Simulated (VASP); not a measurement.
# Li (I4/mmm) in VASP: notebook, part 2 of 3

VASP 6.6.1. Earlier steps stand in the parts before.

## Step 3: Single point, PBE (strain -0.015 along x and y, -0.030 along z)

File INCAR:

```
SYSTEM = Li
PREC = Accurate
ENCUT = 520
EDIFF = 1E-7
ISMEAR = 0
SIGMA = 0.15
LREAL = .False.
LASPH = .True.
NELM = 100
ALGO = Normal
ISIF = 2
LWAVE = .False.
LCHARG = .True.
GGA = PE
LELF = .True.
LVHAR = .True.
NBANDS = 8
```

File KPOINTS:

```
Automatic mesh
0
Gamma
  20 20 20
  0 0 0
```

File POSCAR:

```
Li
1.0
   -1.7237500000      1.7237500000      1.6975000000
    1.7237500000     -1.7237500000      1.6975000000
    1.7237500000      1.7237500000     -1.6975000000
Li
1
Direct
    0.0000000000      0.0000000000      0.0000000000
```

Potentials or basis: VASP PAW PBE potentials, release 64 (Li_sv).

Command:

```sh
cat potpaw_PBE.64/Li_sv/POTCAR > POTCAR
mpirun -np 1 vasp_std > vasp.out
```

OUTCAR:

```text
SYSTEM = Li
   PREC = Accurate
   ENCUT = 520
   EDIFF = 1E-7
   ISMEAR = 0
   LREAL = .False.
   LASPH = .True.
   NELM = 100
   ISIF = 2
   GGA = PE

 ion  position               nearest neighbor table
   1  0.000  0.000  0.000-

  LATTYP: Found a body centered tetragonal cell.
 ALAT       =     3.4475000000
 C/A-ratio  =     0.9847715736

  Lattice vectors:

 A1 = (  -1.7237500000,   1.7237500000,   1.6975000000)
 A2 = (   1.7237500000,  -1.7237500000,   1.6975000000)
 A3 = (   1.7237500000,   1.7237500000,  -1.6975000000)

Analysis of symmetry for initial positions (statically):
=====================================================================
 Subroutine PRICEL returns:
 Original cell was already a primitive cell.

 Routine SETGRP: Setting up the symmetry group for a
 body centered tetragonal supercell.

 Subroutine GETGRP returns: Found 16 space group operations
 (whereof 16 operations were pure point group operations)
 out of a pool of 16 trial point group operations.

The static configuration has the point symmetry D_4h.

Analysis of symmetry for dynamics (positions and initial velocities):
=====================================================================
 Subroutine PRICEL returns:
 Original cell was already a primitive cell.

 Routine SETGRP: Setting up the symmetry group for a
 body centered tetragonal supercell.

 Subroutine GETGRP returns: Found 16 space group operations
 (whereof 16 operations were pure point group operations)
 out of a pool of 16 trial point group operations.

The dynamic configuration has the point symmetry D_4h.

 Subroutine INISYM returns: Found 16 space group operations
 (whereof 16 operations are pure point group operations),
 and found     1 'primitive' translations

----------------------------------------------------------------------------------------

[... 106 lines left out ...]
   EFERMI_NEDOS =   21; number of points for ismear=-14 and -15
   IALGO  =     38    algorithm
   IMIX   =      4    mixing-type and parameters
     AMIX     =   0.40;   BMIX     =  1.00
     AMIX_MAG =   1.60;   BMIX_MAG =  1.00
  volume/ion in A,a.u.               =      20.18       136.15
  Fermi-wavevector in a.u.,A,eV,Ry     =   0.867313  1.638984 10.234733  0.752232
  Thomas-Fermi vector in A             =   1.985829
   LORBIT       =      0    0 simple, 1 ext, 2 COOP (PROOUT), +10 PAW based schemes
   GGA     = PE    functional components
   LHFCALC =     F    Hartree Fock is set to
   AEXX    =    0.0000 exact exchange contribution
   IVDW    =     0    specifies the selected vdW correction
   LEPSILON=     F    determine dielectric tensor
   LRPA    =     F    only Hartree local field effects (RPA)
 non-spin polarized calculation
 Gauss-broadening in eV      SIGMA  =   0.15
  energy-cutoff  :      520.00
  volume of cell :       20.18
 maximum number of plane-waves:       563
 NGX is ok and might be reduce to    24
   NGX = 11   NGY = 11   NGZ = 11

 number of electron       3.0000001 magnetization

 Free energy of the ion-electron system (eV)
  ---------------------------------------------------
  ext. energy  EPLUGINS =         0.00000000
  ---------------------------------------------------
  free energy    TOTEN  =        -1.90743621 eV

  energy without entropy =       -1.90210776  energy(sigma->0) =       -1.90477198

 E-fermi :   0.6483     XC(G=0):  -7.0556

 val. band max:        0.6457852772   @ k =  -0.2000  -0.3500   0.1000
 cond. band min:       0.6512231245   @ k =  -0.3000  -0.3000   0.3000
 fundamental gap:      0.0054378474
 Fermi energy:         0.6482877411

 k-point     1 :       0.0000    0.0000    0.0000
  band No.  band energies     occupation
      1     -45.8828      2.00000
      2      -2.9280      2.00000
      3      15.2594      0.00000
      4      15.2595      0.00000
      5      15.3520      0.00000
      6      19.8264      0.00000
      7      20.2012      0.00000
      8      20.2013      0.00000
[... 243 lines left out ...]
 k-point    24 :      -0.3500    0.0500   -0.0000
  band No.  band energies     occupation
      1     -45.8682      2.00000
      2      -0.8965      2.00000
      3       7.2181      0.00000
      4      11.4275      0.00000
      5      12.6094      0.00000
      6      15.6542      0.00000
      7      17.5429      0.00000
      8      21.3551      0.00000

 [... further k-points ...]
[... 5 lines left out ...]
  --------------------------------------------------------------------------------------
  -------------------------------------------------------------------------------------
  Total       -0.0016769     -0.0016769     -0.0033885      0.0000000     -0.0000000      0.0000000
  in kB       -0.1331640     -0.1331640     -0.2690890      0.0000000     -0.0000000      0.0000000
  external PRESSURE =      -0.1784723 kB  Pullay stress =       0.0000000 kB

 VOLUME and BASIS-vectors are now :
 -----------------------------------------------------------------------------
  energy-cutoff  :      520.00
  volume of cell :       20.18
      direct lattice vectors                 reciprocal lattice vectors
    -1.723750000  1.723750000  1.697500000     0.000000000  0.290065265  0.294550810
     1.723750000 -1.723750000  1.697500000     0.290065265  0.000000000  0.294550810
     1.723750000  1.723750000 -1.697500000     0.290065265  0.290065265  0.000000000

 POSITION                                       TOTAL-FORCE (eV/Angst)
 -----------------------------------------------------------------------------------
      0.00000      0.00000      0.00000         0.000000     -0.000000     -0.000000
 -----------------------------------------------------------------------------------
    total drift:                                0.000000      0.000000     -0.000000

  FREE ENERGIE OF THE ION-ELECTRON SYSTEM (eV)
  ---------------------------------------------------
  free  energy   TOTEN  =        -1.9074362100 eV

  energy  without entropy=       -1.9021077595  energy(sigma->0) =       -1.90477198
```

Wall time 22 s (1 thread of Intel Xeon 6975P-C (Granite Rapids), shared host); peak memory 0.19 GiB.

What came out:

```yaml
Free_energy: -1.9074 eV
Band_gap_on_the_k_mesh: zero (an odd number of electrons rules out a gap without spin polarisation)
```

Caveat: the cell differs from its parent crystal (strain -0.015 along x and y, -0.030 along z); the cutoff is under 1.25 times the usual one of these potentials, so pressure, stress and relaxed cells hold a basis-set (Pulay) error.

## Step 4: Single point, PBE (strain -0.030 along x and y, +0.015 along z)

File INCAR:

```
PREC = Accurate
ENCUT = 520
EDIFF = 1E-6
ISMEAR = 0
SIGMA = 0.15
LREAL = F
LASPH = T
NELM = 60
ALGO = Normal
ISIF = 2
LWAVE = F
LCHARG = T
GGA = PE
LELF = T
LVHAR = T
NBANDS = 8
```

File KPOINTS:

```
Automatic mesh
0
Gamma
  20 20 20
```

File POSCAR:

```
Li
1.0
   -1.6975000000      1.6975000000      1.7762500000
    1.6975000000     -1.6975000000      1.7762500000
    1.6975000000      1.6975000000     -1.7762500000
Li
1
Direct
    0.0000000000      0.0000000000      0.0000000000
```

Potentials or basis: VASP PAW PBE potentials, release 64 (Li_sv).

Command:

```sh
cat potpaw_PBE.64/Li_sv/POTCAR > POTCAR
mpirun -np 1 vasp_std > vasp.out
```

OUTCAR:

```text
PREC = Accurate
   ENCUT = 520
   EDIFF = 1E-6
   ISMEAR = 0
   LREAL = F
   LASPH = T
   NELM = 60
   ISIF = 2
   GGA = PE

 ion  position               nearest neighbor table
   1  0.000  0.000  0.000-

  LATTYP: Found a body centered tetragonal cell.
 ALAT       =     3.3950000000
 C/A-ratio  =     1.0463917526

  Lattice vectors:

 A1 = (  -1.6975000000,   1.6975000000,   1.7762500000)
 A2 = (   1.6975000000,  -1.6975000000,   1.7762500000)
 A3 = (   1.6975000000,   1.6975000000,  -1.7762500000)

[... 433 lines left out ...]
  band No.  band energies     occupation
      1     -45.9356      2.00000
      2      -0.9516      2.00000
      3       6.8743      0.00000
      4      11.6351      0.00000
      5      12.6951      0.00000
      6      15.8060      0.00000
      7      17.3737      0.00000
      8      20.4888      0.00000

 [... further k-points ...]
[... 5 lines left out ...]
  --------------------------------------------------------------------------------------
  -------------------------------------------------------------------------------------
  Total       -0.0294574     -0.0294574     -0.0246051      0.0000000     -0.0000000      0.0000000
  in kB       -2.3052644     -2.3052644     -1.9255403      0.0000000     -0.0000000      0.0000000
  external PRESSURE =      -2.1786897 kB  Pullay stress =       0.0000000 kB

 VOLUME and BASIS-vectors are now :
 -----------------------------------------------------------------------------
  energy-cutoff  :      520.00
  volume of cell :       20.47
      direct lattice vectors                 reciprocal lattice vectors
    -1.697500000  1.697500000  1.776250000     0.000000000  0.294550810  0.281491907
     1.697500000 -1.697500000  1.776250000     0.294550810  0.000000000  0.281491907
     1.697500000  1.697500000 -1.776250000     0.294550810  0.294550810  0.000000000

 POSITION                                       TOTAL-FORCE (eV/Angst)
 -----------------------------------------------------------------------------------
      0.00000      0.00000      0.00000         0.000000      0.000000      0.000000
 -----------------------------------------------------------------------------------
    total drift:                               -0.000000      0.000000     -0.000000

  FREE ENERGIE OF THE ION-ELECTRON SYSTEM (eV)
  ---------------------------------------------------
  free  energy   TOTEN  =        -1.9075228457 eV

  energy  without entropy=       -1.9023936775  energy(sigma->0) =       -1.90495826
```

Run time: 21 s. Hardware: 1 thread of Intel Xeon 6975P-C (Granite Rapids), shared host; peak memory 0.19 GiB.

Results:

* Free energy: -1.9075 eV
* Band gap on the k mesh: zero (an odd number of electrons rules out a gap without spin polarisation)

Levels at points of the mesh, in eV from the Fermi level:
```
           k point  band 1  band 2  band 3  band 4  band 5  band 6  band 7
(0.00, 0.00, 0.00)  -46.56   -3.56   14.35   14.54   14.54   18.91   18.91
(0.50, 0.00, 0.00)  -46.54    0.17    3.13   10.50   12.03   13.84   17.13
(0.50, 0.50, 0.00)  -46.54    0.38    3.40    9.90   11.20   12.98   16.70
(0.50, 0.50, 0.50)  -46.52    4.83    5.81    5.81    7.38    8.04   13.49
```

Caveat: the cell differs from its parent crystal (strain -0.030 along x and y, +0.015 along z); the cutoff is under 1.25 times the usual one of these potentials, so pressure, stress and relaxed cells hold a basis-set (Pulay) error.

[end of part 2 of 3]
